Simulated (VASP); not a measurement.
# MnIr: single point with PBEsol

Crystal: MnIr.

```
Mn Ir
1.0
     5.45179    0.00000    0.00000
     0.00000    2.72590    0.00000
     0.00000    0.00000    3.64300
Mn Ir
2 2
Direct
  0.25000 0.50000 0.50000
  0.75000 0.50000 0.50000
  0.00000 0.00000 0.00000
  0.50000 0.00000 0.00000
```

```
Program                : VASP 6.6.1
Task                   : single point
Functional             : PBEsol
Potentials or basis    : VASP PAW PBE potentials, release 64 (Mn_pv, Ir)
Cutoff                 : 520 eV
k mesh                 : 6 × 11 × 8
Occupations            : fermi-dirac, width 0.1 eV
Spin                   : no spin polarisation
Dipole correction      : no
Further INCAR settings : ALGO = Normal; EDIFF = 1e-06; NBANDS = 30
```

```
Pressure               : -26.1 GPa
Band gap on the k mesh : zero (bands 22 and 23 overlap by 1.40 eV)
```

Stress tensor (GPa, compression positive):
```
-29.03   0.00   0.00
  0.00 -29.02   0.00
  0.00   0.00 -20.19
```

Levels at points of the mesh, in eV from the Fermi level:
| k point | band 20 | band 21 | band 22 | band 23 | band 24 | band 25 |
| --- | --- | --- | --- | --- | --- | --- |
| (0.00, 0.00, 0.00) | -0.72 | -0.49 | -0.49 | -0.07 | 0.19 | 1.19 |
| (0.50, 0.00, 0.00) | -1.13 | -0.95 | -0.95 | 0.15 | 0.15 | 0.36 |
| (0.00, 0.00, 0.50) | -0.57 | -0.34 | -0.34 | -0.12 | -0.09 | 0.18 |
| (0.50, 0.00, 0.50) | -1.91 | -1.25 | -1.25 | 0.72 | 0.72 | 0.91 |

It took 3.6 min on 1 thread of Intel Xeon 8259CL, with other jobs on the host, peak memory 0.29 GiB.

Caveat: the stress differs along the axes, from -29 to -20 GPa; the PAW data sets were made with another functional, which shifts forces and pressure a little; spin-orbit coupling is left out, which moves the levels of the heavy elements; the run has no spin polarisation. Spin polarisation is off, so any magnetic state and its effect on volume and gap are missing.
